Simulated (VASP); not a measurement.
# Ba2HN (R-3m) in VASP: single point with LDA

Aim: the single point of Ba2HN with LDA.

Program: VASP 6.6.1. These are calculated values, not measurements. Logs are shortened: lines on timing, memory, paths and dates and some standing lists are left out, and cuts for length are marked.

**1. The structure**

It takes space group R-3m (No. 166, trigonal). Conventional cell: a = 4.026 Å, b = 4.026 Å, c = 20.493 Å, α = 90.00°, β = 90.00°, γ = 120.00°. Around Ba (site symmetry 3m) lie 3 N at 2.77 Å and 3 H at 3.01 Å. Around H (site symmetry -3m) lie 6 Ba at 3.01 Å. N (site symmetry -3m) has 6 Ba at 2.77 Å as nearest neighbours.

**2. Single point, LDA**

INCAR reads:

```
SYSTEM = Ba2HN
PREC     = Accurate       ! precision mode
ENCUT    = 520            ! plane-wave cutoff, eV
EDIFF    = 1E-7           ! SCF threshold, eV
ISMEAR   = 0              ! smearing method
SIGMA    = 0.05           ! smearing width, eV
LREAL    = .FALSE.        ! projectors in reciprocal space
LASPH    = .TRUE.         ! aspherical terms in the spheres
NELM     = 100            ! most SCF steps
ALGO     = Fast           ! electronic algorithm
ISIF     = 2              ! what is computed and relaxed
LWAVE    = .FALSE.        ! write WAVECAR
LCHARG   = .TRUE.         ! write CHGCAR
LELF     = .TRUE.         ! ELF
LVHAR    = .TRUE.       
NBANDS   = 21             ! bands
```

KPOINTS reads:

```
regular mesh
0
G
  9 9 9
  0 0 0
```

POSCAR reads:

```
Ba2HN
1.0
    2.0130003733      1.1622063074      6.8310000000
   -2.0130003733      1.1622063074      6.8310000000
    0.0000000000     -2.3244126148      6.8310000000
Ba H N
2 1 1
Direct
    0.2400400000      0.2400400000      0.2400400000
    0.7599600000      0.7599600000      0.7599600000
    0.0000000000      0.0000000000      0.0000000000
    0.5000000000      0.5000000000      0.5000000000
```

Potentials or basis: VASP PAW LDA potentials, release 64 (Ba_sv, H, N).

Run with:

```bash
> cat potpaw_LDA.64/Ba_sv/POTCAR potpaw_LDA.64/H/POTCAR potpaw_LDA.64/N/POTCAR > POTCAR
> mpirun -np 1 vasp_std > vasp.out
```

OUTCAR:

```text
SYSTEM = Ba2HN
   PREC = Accurate
   ENCUT = 520
   EDIFF = 1E-7
   ISMEAR = 0
   LREAL = .FALSE.
   LASPH = .TRUE.
   NELM = 100
   ISIF = 2

 ion  position               nearest neighbor table
   1  0.240  0.240  0.240-   4 2.77   4 2.77   4 2.77   2 3.80   2 3.80   2 3.80   2 4.47   2 4.47
                             2 4.47
   2  0.760  0.760  0.760-   4 2.77   4 2.77   4 2.77   1 3.80   1 3.80   1 3.80   1 4.47   1 4.47
                             1 4.47
   3  0.000  0.000  0.000-
   4  0.500  0.500  0.500-   1 2.77   2 2.77   1 2.77   1 2.77   2 2.77   2 2.77

  LATTYP: Found a trigonal (rhomboedric) cell.
 ALAT       =     7.2156396116
 COS(alpha) =     0.8443432213

  Lattice vectors:

 A1 = (   2.0130003733,   1.1622063074,   6.8310000000)
 A2 = (  -2.0130003733,   1.1622063074,   6.8310000000)
 A3 = (   0.0000000000,  -2.3244126148,   6.8310000000)

Analysis of symmetry for initial positions (statically):
=====================================================================
 Subroutine PRICEL returns:
 Original cell was already a primitive cell.

 Routine SETGRP: Setting up the symmetry group for a
 trigonal (rhombohedral) supercell.

 Subroutine GETGRP returns: Found 12 space group operations
 (whereof 12 operations were pure point group operations)
 out of a pool of 12 trial point group operations.

The static configuration has the point symmetry D_3d.

Analysis of symmetry for dynamics (positions and initial velocities):
=====================================================================
 Subroutine PRICEL returns:
 Original cell was already a primitive cell.

 Routine SETGRP: Setting up the symmetry group for a
 trigonal (rhombohedral) supercell.

 Subroutine GETGRP returns: Found 12 space group operations
 (whereof 12 operations were pure point group operations)
 out of a pool of 12 trial point group operations.

The dynamic configuration has the point symmetry D_3d.

 Subroutine INISYM returns: Found 12 space group operations
 (whereof 12 operations are pure point group operations),
 and found     1 'primitive' translations

----------------------------------------------------------------------------------------

                                     Primitive cell

  volume of cell :      95.8876

  direct lattice vectors                    reciprocal lattice vectors
     2.013000373  1.162206307  6.831000000     0.248385448  0.143405405  0.048797150
    -2.013000373  1.162206307  6.831000000    -0.248385448  0.143405405  0.048797150
     0.000000000 -2.324412615  6.831000000     0.000000000 -0.286810811  0.048797150

  length of vectors
     7.215639612  7.215639612  7.215639612     0.290932300  0.290932300  0.290932300

  position of ions in fractional coordinates (direct lattice)
     0.240040000  0.240040000  0.240040000
     0.759960000  0.759960000  0.759960000
     0.000000000  0.000000000  0.000000000
     0.500000000  0.500000000  0.500000000

  ion indices of the primitive-cell ions
   primitive index   ion index
                 1           1
                 2           2
                 3           3
                 4           4

----------------------------------------------------------------------------------------

 KPOINTS: regular mesh

Automatic generation of k-mesh.
 Grid dimensions read from file:
 generate k-points for:    9    9    9

 Generating k-lattice:

  Cartesian coordinates                     Fractional coordinates (reciprocal lattice)
     0.027598383  0.015933934  0.005421906     0.111111111 -0.000000000  0.000000000
    -0.027598383  0.015933934  0.005421906    -0.000000000  0.111111111  0.000000000
     0.000000000 -0.031867868  0.005421906     0.000000000  0.000000000  0.111111111

  Length of vectors
     0.032325811  0.032325811  0.032325811

  Shift w.r.t. Gamma in fractional coordinates (k-lattice)
     0.000000000  0.000000000  0.000000000

 Subroutine IBZKPT returns following result:
 ===========================================

 Found     85 irreducible k-points:

 Following reciprocal coordinates:
            Coordinates               Weight
  0.000000  0.000000  0.000000      1.000000
  0.111111 -0.000000  0.000000      6.000000
  0.222222 -0.000000 -0.000000      6.000000
  0.333333 -0.000000  0.000000      6.000000
  0.444444 -0.000000 -0.000000      6.000000
  0.111111  0.111111  0.000000      6.000000
[... 16 lines left out ...]
 -0.333333  0.333333  0.000000      6.000000
  0.444444  0.444444 -0.000000      6.000000
 [... further k-points ...]
   k-points           NKPTS =     85   k-points in BZ     NKDIM =     85   number of bands    NBANDS=     21
   number of dos      NEDOS =    301   number of ions     NIONS =      4
   total plane-waves  NPLWV = 157464
   dimension x,y,z NGX =    54 NGY =   54 NGZ =   54
   dimension x,y,z NGXF=   108 NGYF=  108 NGZF=  108
   ions per type =               2   1   1
   NGX,Y,Z   is equivalent  to a cutoff of  12.44, 12.44, 12.44 a.u.
   NGXF,Y,Z  is equivalent  to a cutoff of  24.88, 24.88, 24.88 a.u.
 SYSTEM =  Ba2HN
   PREC   = accura    normal or accurate (medium, high low for compatibility)
   ISTART =      0    job   : 0-new  1-cont  2-samecut
   ICHARG =      2    charge: 1-file 2-atom 10-const
   ISPIN  =      1    spin polarized calculation?
   LNONCOLLINEAR =      F non collinear calculations
   LSORBIT =      F    spin-orbit coupling
   LASPH  =      T    aspherical Exc in radial PAW
   ENCUT  =  520.0 eV  38.22 Ry    6.18 a.u.  13.42 13.42 13.42*2*pi/ulx,y,z
   NELM   =    100;   NELMIN=  2; NELMDL= -5     # of ELM steps
   EDIFF  = 0.1E-06   stopping-criterion for ELM
   LREAL  =      F    real-space projection
   EDIFFG = 0.1E-05   stopping-criterion for IOM
   NSW    =      0    number of steps for IOM
   IBRION =     -1    ionic relax: 0-MD 1-quasi-New 2-CG
   NFREE  =      0    steps in history (QN), initial steepest desc. (CG)
   ISIF   =      2    stress and relaxation
   ISYM   =      2    0-nonsym 1-usesym 2-fastsym
   POTIM  = 0.5000    time-step for ionic-motion
   TEBEG  =    0.0;   TEEND  =   0.0 temperature during run
   PSTRESS=    0.0 pullay stress
   NELECT =      26.0000    total number of electrons
   NUPDOWN=      -1.0000    fix difference up-down
   EMIN   =  10.00;   EMAX   =-10.00  energy-range for DOS
   EFERMI =   0.00;   METHOD = LEGACY
   ISMEAR =     0;   SIGMA  =   0.05  broadening in eV -4-tet -1-fermi 0-gaus
   EFERMI_NEDOS =   21; number of points for ismear=-14 and -15
   IALGO  =     68    algorithm
   IMIX   =      4    mixing-type and parameters
     AMIX     =   0.40;   BMIX     =  1.00
     AMIX_MAG =   1.60;   BMIX_MAG =  1.00
  volume/ion in A,a.u.               =      23.97       161.77
  Fermi-wavevector in a.u.,A,eV,Ry     =   1.059608  2.002368 15.276190  1.122768
  Thomas-Fermi vector in A             =   2.194959
   LORBIT       =      0    0 simple, 1 ext, 2 COOP (PROOUT), +10 PAW based schemes
   GGA     = CA    functional components
   LHFCALC =     F    Hartree Fock is set to
   AEXX    =    0.0000 exact exchange contribution
   IVDW    =     0    specifies the selected vdW correction
   LEPSILON=     F    determine dielectric tensor
   LRPA    =     F    only Hartree local field effects (RPA)
 non-spin polarized calculation
 RMM-DIIS sequential band-by-band and
 Gauss-broadening in eV      SIGMA  =   0.05
  energy-cutoff  :      520.00
  volume of cell :       95.89
 maximum number of plane-waves:      2609
 NGX is ok and might be reduce to    54
   NGX = 27   NGY = 27   NGZ = 27

 number of electron      26.0000000 magnetization

 Free energy of the ion-electron system (eV)
  ---------------------------------------------------
  ext. energy  EPLUGINS =         0.00000000
  ---------------------------------------------------
  free energy    TOTEN  =       -19.29250426 eV

  energy without entropy =      -19.29250426  energy(sigma->0) =      -19.29250426

 E-fermi :   1.9793     XC(G=0):  -9.1733

 val. band max:        1.7611160771   @ k =  -0.3333   0.4444   0.2222
 cond. band min:       2.7546808251   @ k =   0.4444   0.4444  -0.0000
 fundamental gap:      0.9935647480
 Fermi energy:         1.9793324059

 k-point     1 :       0.0000    0.0000    0.0000
  band No.  band energies     occupation
      1     -25.1280      2.00000
      2     -24.9493      2.00000
      3     -11.6232      2.00000
      4      -9.9241      2.00000
      5      -9.9241      2.00000
      6      -9.8365      2.00000
[... 13 lines left out ...]
     20       6.9849      0.00000
     21       7.2717      0.00000

 k-point     2 :       0.1111   -0.0000    0.0000
  band No.  band energies     occupation
      1     -25.1101      2.00000
      2     -24.9416      2.00000
      3     -11.5801      2.00000
      4     -10.0919      2.00000
      5      -9.9789      2.00000
      6      -9.9644      2.00000
[... 13 lines left out ...]
     20       6.8852      0.00000
     21       7.6705      0.00000

 k-point     3 :       0.2222   -0.0000   -0.0000
  band No.  band energies     occupation
      1     -25.0628      2.00000
      2     -24.9234      2.00000
      3     -11.4993      2.00000
      4     -10.4621      2.00000
      5     -10.2739      2.00000
      6     -10.0581      2.00000
[... 13 lines left out ...]
     20       7.2951      0.00000
     21       8.0444      0.00000

 k-point     4 :       0.3333   -0.0000    0.0000
  band No.  band energies     occupation
      1     -25.0033      2.00000
      2     -24.9074      2.00000
      3     -11.5260      2.00000
      4     -10.7281      2.00000
      5     -10.4575      2.00000
      6     -10.1559      2.00000
[... 13 lines left out ...]
     20       7.9913      0.00000
     21       8.0480      0.00000

 k-point     5 :       0.4444   -0.0000   -0.0000
  band No.  band energies     occupation
      1     -24.9554      2.00000
      2     -24.9054      2.00000
      3     -11.6363      2.00000
      4     -10.8789      2.00000
      5     -10.3830      2.00000
      6     -10.2162      2.00000
[... 13 lines left out ...]
     20       8.0633      0.00000
     21       8.8125      0.00000

 k-point     6 :       0.1111    0.1111    0.0000
  band No.  band energies     occupation
      1     -25.1094      2.00000
      2     -24.9424      2.00000
      3     -11.5744      2.00000
      4     -10.1089      2.00000
      5      -9.9719      2.00000
      6      -9.9701      2.00000
[... 13 lines left out ...]
     20       6.5784      0.00000
     21       7.7209      0.00000

 k-point     7 :       0.2222    0.1111   -0.0000
  band No.  band energies     occupation
      1     -25.0763      2.00000
      2     -24.9299      2.00000
      3     -11.5094      2.00000
      4     -10.3282      2.00000
      5     -10.2648      2.00000
      6      -9.9922      2.00000
[... 13 lines left out ...]
     20       7.0526      0.00000
     21       7.8412      0.00000
[... 291 lines left out ...]
      1     -25.0027      2.00000
      2     -24.9079      2.00000
      3     -11.5534      2.00000
      4     -10.8419      2.00000
      5     -10.3275      2.00000
      6     -10.1909      2.00000
[... 13 lines left out ...]
     20       7.8547      0.00000
     21       8.8562      0.00000

 k-point    21 :       0.4444    0.3333    0.0000
  band No.  band energies     occupation
      1     -24.9709      2.00000
      2     -24.9015      2.00000
      3     -11.6108      2.00000
      4     -10.8914      2.00000
      5     -10.3733      2.00000
      6     -10.2692      2.00000
[... 13 lines left out ...]
     20       8.3308      0.00000
     21       8.6594      0.00000

 k-point    22 :      -0.4444    0.3333    0.0000
  band No.  band energies     occupation
      1     -24.9375      2.00000
      2     -24.9010      2.00000
      3     -11.5842      2.00000
      4     -10.8476      2.00000
      5     -10.6321      2.00000
      6     -10.2776      2.00000
[... 13 lines left out ...]
     20       8.4356      0.00000
     21       9.1187      0.00000

 k-point    23 :      -0.3333    0.3333    0.0000
  band No.  band energies     occupation
      1     -24.9126      2.00000
      2     -24.9126      2.00000
      3     -11.5241      2.00000
      4     -10.7942      2.00000
      5     -10.7387      2.00000
      6     -10.4290      2.00000
[... 13 lines left out ...]
     20       8.2593      0.00000
     21       9.0091      0.00000

 k-point    24 :       0.4444    0.4444   -0.0000
  band No.  band energies     occupation
      1     -24.9606      2.00000
      2     -24.8999      2.00000
      3     -11.7043      2.00000
      4     -10.9690      2.00000
      5     -10.2779      2.00000
      6     -10.2594      2.00000
[... 13 lines left out ...]
     20       8.4430      0.00000
     21       8.9166      0.00000

 [... further k-points ...]

------------------------ aborting loop because EDIFF is reached ----------------------------------------

  FORCE on cell =-STRESS in cart. coord.  units (eV):
  Direction    XX          YY          ZZ          XY          YZ          ZX
  --------------------------------------------------------------------------------------
  -------------------------------------------------------------------------------------
  Total       -1.3896983     -1.3896983     -1.0961982      0.0000000      0.0000000      0.0000000
  in kB      -23.2203350    -23.2203350    -18.3162706      0.0000000      0.0000000      0.0000000
  external PRESSURE =     -21.5856468 kB  Pullay stress =       0.0000000 kB

 VOLUME and BASIS-vectors are now :
 -----------------------------------------------------------------------------
  energy-cutoff  :      520.00
  volume of cell :       95.89
      direct lattice vectors                 reciprocal lattice vectors
     2.013000373  1.162206307  6.831000000     0.248385448  0.143405405  0.048797150
    -2.013000373  1.162206307  6.831000000    -0.248385448  0.143405405  0.048797150
     0.000000000 -2.324412615  6.831000000     0.000000000 -0.286810811  0.048797150

 POSITION                                       TOTAL-FORCE (eV/Angst)
 -----------------------------------------------------------------------------------
      0.00000      0.00000      4.91914         0.000000      0.000000     -0.146443
      0.00000      0.00000     15.57386         0.000000     -0.000000      0.146443
      0.00000      0.00000      0.00000         0.000000     -0.000000     -0.000000
      0.00000      0.00000     10.24650        -0.000000     -0.000000      0.000000
 -----------------------------------------------------------------------------------
    total drift:                               -0.000000     -0.000000     -0.000000

  FREE ENERGIE OF THE ION-ELECTRON SYSTEM (eV)
  ---------------------------------------------------
  free  energy   TOTEN  =       -19.2925042589 eV

  energy  without entropy=      -19.2925042589  energy(sigma->0) =      -19.29250426
```

It took 9.9 min on 1 thread of AMD EPYC 9R14 (Zen 4), shared host; peak memory 0.39 GiB.

What came out:

```
Free energy            : -19.2925 eV
Pressure               : -2.2 GPa
Largest force          : 0.146 eV/Å
Band gap on the k mesh : 0.99 eV, indirect (least direct gap 1.24 eV)
```

Forces on the atoms (eV/Å):
```
Ba   0.000  0.000 -0.146
Ba   0.000  0.000  0.146
H    0.000  0.000  0.000
N    0.000  0.000  0.000
```

Stress tensor (GPa, compression positive):
```
-2.32  0.00  0.00
 0.00 -2.32  0.00
 0.00  0.00 -1.83
```

Levels at points of the mesh, in eV from the valence-band top:
```
           k point  band 10  band 11  band 12  band 13  band 14  band 15  band 16  band 17
(0.00, 0.00, 0.00)    -2.85    -1.58    -0.67    -0.67     3.20     3.26     3.47     3.47
```

Caveat: spin-orbit coupling is left out, which moves the levels of the heavy elements; an odd mesh through Γ misses points on the zone boundary, where band edges often lie.
